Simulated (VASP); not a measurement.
# MgAl15HN16 (a cell with a defect) in VASP: relaxation of the atoms with PBE

Aim: the relaxation of the atoms of MgAl15HN16 (a cell with a defect) with PBE.

All numbers are computed with VASP 6.6.1; they aren't measurements. Logs are shortened: lines on timing, memory, paths and dates and some standing lists are left out, and cuts for length are marked.

### 1 The cell of the first run

The cell holds a defect, 33 atoms: a = 6.260 Å, b = 6.260 Å, c = 10.035 Å, α = 90.00°, β = 90.00°, γ = 120.00°.

### 2 Relaxation of the atoms, PBE

The input, INCAR:

```
PREC = Accurate
ENCUT = 520
EDIFF = 1E-6
ISMEAR = 0
SIGMA = 0.01
LREAL = Auto
LASPH = True
NELM = 80
ALGO = Normal
ISIF = 2
LWAVE = False
LCHARG = False
GGA = PE
IBRION = 2
NSW = 100
EDIFFG = -0.03
```

The input, KPOINTS:

```
Automatic mesh
0
Gamma
  1 1 1
  0.25 0.25 0.25
```

The input, POSCAR:

```
MgAl15HN16
1.0
    6.2595139100      0.0000000600      0.0000000000
   -3.1297570100      5.4208980300      0.0000000000
    0.0000000000      0.0000000000     10.0348065900
Al Mg N H
15 1 16 1
Direct
    0.3333333300      0.1666666700      0.2496176900
    0.3333333300      0.1666666700      0.7496176900
    0.1666666700      0.3333333300      0.9996176900
    0.3333333300      0.6666666700      0.2496176900
    0.1666666700      0.8333333300      0.4996176900
    0.3333333300      0.6666666700      0.7496176900
    0.1666666700      0.8333333300      0.9996176900
    0.8333333300      0.1666666700      0.2496176900
    0.6666666700      0.3333333300      0.4996176900
    0.8333333300      0.1666666700      0.7496176900
    0.6666666700      0.3333333300      0.9996176900
    0.8333333300      0.6666666700      0.2496176900
    0.6666666700      0.8333333300      0.4996176900
    0.8333333300      0.6666666700      0.7496176900
    0.6666666700      0.8333333300      0.9996176900
    0.1666666700      0.3333333300      0.4996176900
    0.3333333300      0.1666666700      0.4403823100
    0.1666666700      0.3333333300      0.1903823100
    0.3333333300      0.1666666700      0.9403823100
    0.1666666700      0.3333333300      0.6903823100
    0.3333333300      0.6666666700      0.4403823100
    0.1666666700      0.8333333300      0.1903823100
    0.3333333300      0.6666666700      0.9403823100
    0.1666666700      0.8333333300      0.6903823100
    0.8333333300      0.1666666700      0.4403823100
    0.6666666700      0.3333333300      0.1903823100
    0.8333333300      0.1666666700      0.9403823100
    0.6666666700      0.3333333300      0.6903823100
    0.8333333300      0.6666666700      0.4403823100
    0.6666666700      0.8333333300      0.1903823100
    0.8333333300      0.6666666700      0.9403823100
    0.6666666700      0.8333333300      0.6903823100
    0.4236020000      0.0763980000      0.4082460000
```

Potentials or basis: VASP PAW PBE potentials, release 64 (Al, Mg, N, H).

Started as:

```
> cat potpaw_PBE.64/Al/POTCAR potpaw_PBE.64/Mg/POTCAR potpaw_PBE.64/N/POTCAR potpaw_PBE.64/H/POTCAR > POTCAR
> mpirun -np 1 vasp_std > vasp.out
```

OUTCAR:

```text
PREC = Accurate
   ENCUT = 520
   EDIFF = 1E-6
   ISMEAR = 0
   LREAL = Auto
   LASPH = True
   NELM = 80
   ISIF = 2
   GGA = PE
   IBRION = 2
   NSW = 100
   EDIFFG = -0.03

 ion  position               nearest neighbor table
   1  0.333  0.167  0.250-  33 1.87  18 1.90  26 1.90  22 1.90  17 1.91  16 3.09   3 3.09   9 3.09
                            11 3.09   5 3.09   7 3.09  12 3.13  12 3.13   8 3.13   8 3.13   4 3.13
   2  0.333  0.167  0.750-  20 1.90  28 1.90  24 1.90  19 1.91   3 3.09  16 3.09  11 3.09   9 3.09
                             7 3.09   5 3.09  14 3.13  14 3.13  10 3.13  10 3.13   6 3.13   6 3.13
   3  0.167  0.333  1.000-  19 1.90  27 1.90  23 1.90  18 1.91   1 3.09   2 3.09   8 3.09  10 3.09
                             4 3.09   6 3.09  15 3.13  15 3.13  11 3.13  11 3.13   7 3.13   7 3.13
   4  0.333  0.667  0.250-  22 1.90  30 1.90  18 1.90  21 1.91   5 3.09   7 3.09  13 3.09  15 3.09
                             3 3.09  16 3.09   8 3.13   8 3.13  12 3.13  12 3.13   1 3.13   1 3.13
   5  0.167  0.833  0.500-  33 1.82  21 1.90  29 1.90  17 1.90  24 1.91   6 3.09   4 3.09  14 3.09
                            12 3.09   2 3.09   1 3.09   9 3.13   9 3.13  13 3.13  13 3.13  16 3.13
   6  0.333  0.667  0.750-  24 1.90  32 1.90  20 1.90  23 1.91   5 3.09   7 3.09  13 3.09  15 3.09
                             3 3.09  16 3.09  10 3.13  10 3.13  14 3.13  14 3.13   2 3.13   2 3.13
   7  0.167  0.833  1.000-  23 1.90  31 1.90  19 1.90  22 1.91   4 3.09   6 3.09  12 3.09  14 3.09
                             1 3.09   2 3.09  11 3.13  11 3.13  15 3.13  15 3.13   3 3.13   3 3.13
   8  0.833  0.167  0.250-  26 1.90  18 1.90  30 1.90  25 1.91   9 3.09  11 3.09   3 3.09  16 3.09
                            15 3.09  13 3.09   4 3.13   4 3.13   1 3.13   1 3.13  12 3.13  12 3.13
   9  0.667  0.333  0.500-  33 1.82  25 1.90  17 1.90  29 1.90  28 1.91  10 3.09   8 3.09   2 3.09
                             1 3.09  14 3.09  12 3.09   5 3.13   5 3.13  16 3.13  16 3.13  13 3.13
  10  0.833  0.167  0.750-  28 1.90  20 1.90  32 1.90  27 1.91   9 3.09  11 3.09   3 3.09  16 3.09
                            15 3.09  13 3.09   6 3.13   6 3.13   2 3.13   2 3.13  14 3.13  14 3.13
  11  0.667  0.333  1.000-  27 1.90  19 1.90  31 1.90  26 1.91   8 3.09  10 3.09   1 3.09   2 3.09
                            12 3.09  14 3.09   7 3.13   7 3.13   3 3.13   3 3.13  15 3.13  15 3.13
  12  0.833  0.667  0.250-  30 1.90  22 1.90  26 1.90  29 1.91  13 3.09  15 3.09   5 3.09   7 3.09
                             9 3.09  11 3.09   1 3.13   1 3.13   4 3.13   4 3.13   8 3.13   8 3.13
  13  0.667  0.833  0.500-  29 1.90  21 1.90  25 1.90  32 1.91  12 3.09  14 3.09   4 3.09   6 3.09
                             8 3.09  10 3.09  16 3.13  16 3.13   5 3.13   5 3.13   9 3.13   9 3.13
  14  0.833  0.667  0.750-  32 1.90  24 1.90  28 1.90  31 1.91  13 3.09  15 3.09   5 3.09   7 3.09
                             9 3.09  11 3.09   2 3.13   2 3.13   6 3.13   6 3.13  10 3.13  10 3.13
  15  0.667  0.833  1.000-  31 1.90  23 1.90  27 1.90  30 1.91  12 3.09  14 3.09   4 3.09   6 3.09
                             8 3.09  10 3.09   3 3.13   3 3.13   7 3.13   7 3.13  11 3.13  11 3.13
  16  0.167  0.333  0.500-  17 1.90  25 1.90  21 1.90  20 1.91   1 3.09   2 3.09   8 3.09  10 3.09
                             4 3.09   6 3.09  13 3.13  13 3.13   9 3.13   9 3.13   5 3.13   5 3.13
  17  0.333  0.167  0.440-  33 1.03  16 1.90   9 1.90   5 1.90   1 1.91
  18  0.167  0.333  0.190-   1 1.90   8 1.90   4 1.90   3 1.91
  19  0.333  0.167  0.940-   3 1.90  11 1.90   7 1.90   2 1.91
  20  0.167  0.333  0.690-   2 1.90  10 1.90   6 1.90  16 1.91
  21  0.333  0.667  0.440-   5 1.90  13 1.90  16 1.90   4 1.91
  22  0.167  0.833  0.190-   4 1.90  12 1.90   1 1.90   7 1.91
  23  0.333  0.667  0.940-   7 1.90  15 1.90   3 1.90   6 1.91
[... 8 lines left out ...]
  32  0.667  0.833  0.690-  14 1.90   6 1.90  10 1.90  13 1.91
  33  0.424  0.076  0.408-  17 1.03   5 1.82   9 1.82   1 1.87

  LATTYP: Found a hexagonal cell.
 ALAT       =     6.2595139100
 C/A-ratio  =     1.6031287308

  Lattice vectors:

 A1 = (   6.2595139100,   0.0000000600,   0.0000000000)
 A2 = (  -3.1297570100,   5.4208980300,   0.0000000000)
 A3 = (   0.0000000000,   0.0000000000,  10.0348065900)

Analysis of symmetry for initial positions (statically):
=====================================================================
 Subroutine PRICEL returns:
 Original cell was already a primitive cell.

 Routine SETGRP: Setting up the symmetry group for a
 hexagonal supercell.

 Subroutine GETGRP returns: Found  2 space group operations
 (whereof  1 operations were pure point group operations)
 out of a pool of 24 trial point group operations.

The static configuration has the point symmetry C_1 .
 The point group associated with its full space group is C_1h.

Analysis of symmetry for dynamics (positions and initial velocities):
=====================================================================
 Subroutine PRICEL returns:
 Original cell was already a primitive cell.

 Routine SETGRP: Setting up the symmetry group for a
 hexagonal supercell.

 Subroutine GETGRP returns: Found  2 space group operations
 (whereof  1 operations were pure point group operations)
 out of a pool of 24 trial point group operations.

The dynamic configuration has the point symmetry C_1 .
[... 129 lines left out ...]
   NGXF,Y,Z  is equivalent  to a cutoff of  25.50, 25.50, 26.51 a.u.
 SYSTEM =  unknown system
   PREC   = accura    normal or accurate (medium, high low for compatibility)
   ISTART =      0    job   : 0-new  1-cont  2-samecut
   ICHARG =      2    charge: 1-file 2-atom 10-const
   ISPIN  =      1    spin polarized calculation?
   LNONCOLLINEAR =      F non collinear calculations
   LSORBIT =      F    spin-orbit coupling
   LASPH  =      T    aspherical Exc in radial PAW
   ENCUT  =  520.0 eV  38.22 Ry    6.18 a.u.  11.64 11.64 18.66*2*pi/ulx,y,z
   NELM   =     80;   NELMIN=  2; NELMDL= -5     # of ELM steps
   EDIFF  = 0.1E-05   stopping-criterion for ELM
   LREAL  =      T    real-space projection
   EDIFFG = -.3E-01   stopping-criterion for IOM
   NSW    =    100    number of steps for IOM
   IBRION =      2    ionic relax: 0-MD 1-quasi-New 2-CG
   NFREE  =      1    steps in history (QN), initial steepest desc. (CG)
   ISIF   =      2    stress and relaxation
   ISYM   =      2    0-nonsym 1-usesym 2-fastsym
   POTIM  = 0.5000    time-step for ionic-motion
   TEBEG  =    0.0;   TEEND  =   0.0 temperature during run
   PSTRESS=    0.0 pullay stress
   NELECT =     128.0000    total number of electrons
   NUPDOWN=      -1.0000    fix difference up-down
   EMIN   =  10.00;   EMAX   =-10.00  energy-range for DOS
   EFERMI =   0.00;   METHOD = LEGACY
   ISMEAR =     0;   SIGMA  =   0.01  broadening in eV -4-tet -1-fermi 0-gaus
   EFERMI_NEDOS =   21; number of points for ismear=-14 and -15
   IALGO  =     38    algorithm
   IMIX   =      4    mixing-type and parameters
     AMIX     =   0.40;   BMIX     =  1.00
     AMIX_MAG =   1.60;   BMIX_MAG =  1.00
  volume/ion in A,a.u.               =      10.32        69.63
  Fermi-wavevector in a.u.,A,eV,Ry     =   1.181511  2.232733 18.993310  1.395969
  Thomas-Fermi vector in A             =   2.317783
   LORBIT       =      0    0 simple, 1 ext, 2 COOP (PROOUT), +10 PAW based schemes
   GGA     = PE    functional components
   LHFCALC =     F    Hartree Fock is set to
   AEXX    =    0.0000 exact exchange contribution
   IVDW    =     0    specifies the selected vdW correction
   LEPSILON=     F    determine dielectric tensor
   LRPA    =     F    only Hartree local field effects (RPA)
 conjugate gradient relaxation of ions
 non-spin polarized calculation
 Gauss-broadening in eV      SIGMA  =   0.01
  energy-cutoff  :      520.00
  volume of cell :      340.50
 maximum number of plane-waves:      9148
 NGX is ok and might be reduce to    48
   NGX = 23   NGY = 23   NGZ = 37

--------------------------------------- Ionic step        1  -------------------------------------------

 number of electron     127.9999981 magnetization

 Free energy of the ion-electron system (eV)
  ---------------------------------------------------
  ext. energy  EPLUGINS =         0.00000000
  ---------------------------------------------------
  free energy    TOTEN  =      -238.75301455 eV

  energy without entropy =     -238.75301455  energy(sigma->0) =     -238.75301455

------------------------ aborting loop because EDIFF is reached ----------------------------------------

  FORCE on cell =-STRESS in cart. coord.  units (eV):
  Direction    XX          YY          ZZ          XY          YZ          ZX
  --------------------------------------------------------------------------------------
  -------------------------------------------------------------------------------------
  Total        2.6729080      5.5731916     13.1732825      2.5117192     -0.8134111      1.4088702
  in kB       12.5769037     26.2236840     61.9845897     11.8184579     -3.8273644      6.6291939
  external PRESSURE =      33.5950591 kB  Pullay stress =       0.0000000 kB
[... 182 lines left out ...]
  FREE ENERGIE OF THE ION-ELECTRON SYSTEM (eV)
  ---------------------------------------------------
  free  energy   TOTEN  =      -239.8270161335 eV

  energy  without entropy=     -239.8270161335  energy(sigma->0) =     -239.82701613

[... ionic steps 4 to 21 ...]

--------------------------------------- Ionic step       22  -------------------------------------------

 number of electron     128.0000000 magnetization

------------------------ aborting loop because EDIFF is reached ----------------------------------------
[... 129 lines left out ...]
--------------------------------------- Ionic step       24  -------------------------------------------

 number of electron     128.0000000 magnetization

 Free energy of the ion-electron system (eV)
  ---------------------------------------------------
  ext. energy  EPLUGINS =         0.00000000
  ---------------------------------------------------
  free energy    TOTEN  =      -240.10765011 eV

  energy without entropy =     -240.10765011  energy(sigma->0) =     -240.10765011

 E-fermi :   5.7920     XC(G=0): -10.8454

 val. band max:        5.7414598525   @ k =  -0.2500   0.5000   0.2500
 cond. band min:      11.1110322836   @ k =   0.2500   0.2500   0.2500
 fundamental gap:      5.3695724312
 Fermi energy:         5.7919786897

 k-point     1 :       0.2500    0.2500    0.2500
  band No.  band energies     occupation
      1      -9.9087      2.00000
      2      -8.5893      2.00000
      3      -8.2364      2.00000
      4      -7.9720      2.00000
      5      -7.9382      2.00000
      6      -7.6838      2.00000
[... 226 lines left out ...]
     75      12.7465      0.00000
     76      12.8946      0.00000
 [bands above 76 left out]

------------------------ aborting loop because EDIFF is reached ----------------------------------------

  FORCE on cell =-STRESS in cart. coord.  units (eV):
  Direction    XX          YY          ZZ          XY          YZ          ZX
  --------------------------------------------------------------------------------------
  -------------------------------------------------------------------------------------
  Total        1.9293887      4.0315350     13.4496978      1.8205120     -0.4986471      0.8636825
  in kB        9.0784029     18.9696867     63.2852140      8.5661026     -2.3462971      4.0639077
  external PRESSURE =      30.4444345 kB  Pullay stress =       0.0000000 kB
[... 48 lines left out ...]
  FREE ENERGIE OF THE ION-ELECTRON SYSTEM (eV)
  ---------------------------------------------------
  free  energy   TOTEN  =      -240.1076501072 eV

  energy  without entropy=     -240.1076501072  energy(sigma->0) =     -240.10765011

 reached required accuracy - stopping structural energy minimisation
```

Wall time 58 min (1 thread of AMD EPYC 7R13, shared host); peak memory 0.49 GiB.

Results:

* Free energy: -240.1077 eV
* Energy gained by relaxing: 41.0 meV/atom
* Ionic steps: 24
* Pressure after relaxing: 3.0 GPa
* Largest force after relaxing: 0.016 eV/Å
* Band gap on the k mesh: 5.37 eV

Forces on the atoms (eV/Å):
```
Al   0.007 -0.004  0.008
Al  -0.008  0.005 -0.001
Al  -0.013  0.007 -0.004
Al   0.000  0.007 -0.002
Al   0.004 -0.007 -0.005
Al   0.004  0.005  0.000
Al  -0.005 -0.001 -0.002
Al  -0.006 -0.004 -0.002
Al   0.008  0.000 -0.005
Al  -0.002 -0.006  0.000
Al  -0.002  0.005 -0.002
Al   0.010 -0.006  0.003
Al  -0.001  0.001 -0.002
Al  -0.003  0.002  0.007
Al   0.000  0.000  0.008
Mg   0.010 -0.006  0.003
N   -0.008  0.005  0.002
N   -0.006  0.004  0.003
N   -0.008  0.005  0.009
N   -0.004  0.002  0.003
N    0.004 -0.001 -0.005
N    0.005  0.004 -0.002
N    0.000  0.010 -0.001
N    0.003 -0.002 -0.005
N    0.003 -0.003 -0.005
N   -0.001 -0.006 -0.002
N   -0.008 -0.005 -0.001
N    0.003 -0.001 -0.005
N    0.001  0.000  0.006
N    0.007 -0.004  0.000
N   -0.004  0.003  0.001
N    0.002 -0.001 -0.002
H    0.009 -0.005 -0.003
```

Stress tensor (GPa, compression positive):
```
 0.91  0.86  0.41
 0.86  1.90 -0.23
 0.41 -0.23  6.33
```

Step by step:
```
step  energy change (eV)  largest force (eV/Å)  pressure (GPa)
   1              0.0000                3.2137            3.36
   2             -0.9392                1.7819            3.78
   3             -1.0740                1.7321            3.46
   4             -1.2046                2.1544            3.05
   5             -1.2082                1.9136            3.09
   6             -1.2947                0.7234            3.26
   7             -1.2959                0.5927            3.23
   8             -1.3285                0.1886            3.11
   9             -1.3289                0.1900            3.10
  10             -1.3406                0.1787            3.07
  11             -1.3412                0.1771            3.07
  12             -1.3469                0.1328            3.08
  13             -1.3476                0.2263            3.09
  14             -1.3506                0.1834            3.02
  15             -1.3506                0.1508            3.03
  16             -1.3526                0.0572            3.04
  17             -1.3528                0.0660            3.04
  18             -1.3535                0.0321            3.05
  19             -1.3537                0.0461            3.05
  20             -1.3541                0.0637            3.03
  21             -1.3542                0.0990            3.03
  22             -1.3544                0.0542            3.03
  23             -1.3545                0.0303            3.04
  24             -1.3546                0.0155            3.04
```

Final structure:
```
Al Mg N H
1.0
     6.25951    0.00000    0.00000
    -3.12976    5.42090    0.00000
     0.00000    0.00000   10.03481
Al Mg N H
15 1 16 1
Direct
  0.32954 0.17046 0.23700
  0.33264 0.16736 0.75375
  0.16488 0.33512 0.99768
  0.33208 0.67013 0.24968
  0.15405 0.81629 0.50574
  0.33243 0.66405 0.75168
  0.16463 0.83244 0.99966
  0.82987 0.16792 0.24968
  0.68371 0.34595 0.50574
  0.83595 0.16757 0.75168
  0.66756 0.33537 0.99966
  0.83095 0.66905 0.24947
  0.66292 0.83708 0.50072
  0.83115 0.66885 0.75232
  0.66529 0.83471 0.00059
  0.17030 0.32970 0.49817
  0.35169 0.14831 0.43089
  0.16309 0.33691 0.18909
  0.33346 0.16654 0.94332
  0.16804 0.33196 0.70002
  0.33895 0.68322 0.43636
  0.16267 0.83403 0.18836
  0.33316 0.66911 0.94133
  0.16505 0.83309 0.69259
  0.81678 0.16105 0.43636
  0.66597 0.33733 0.18836
  0.83089 0.16684 0.94133
  0.66691 0.33495 0.69259
  0.83032 0.66968 0.44019
  0.66519 0.83481 0.18909
  0.83187 0.66813 0.94044
  0.66557 0.83443 0.69092
  0.44604 0.05396 0.40377
```

Caveat: the k points lie up to 1.16 Å⁻¹ apart.
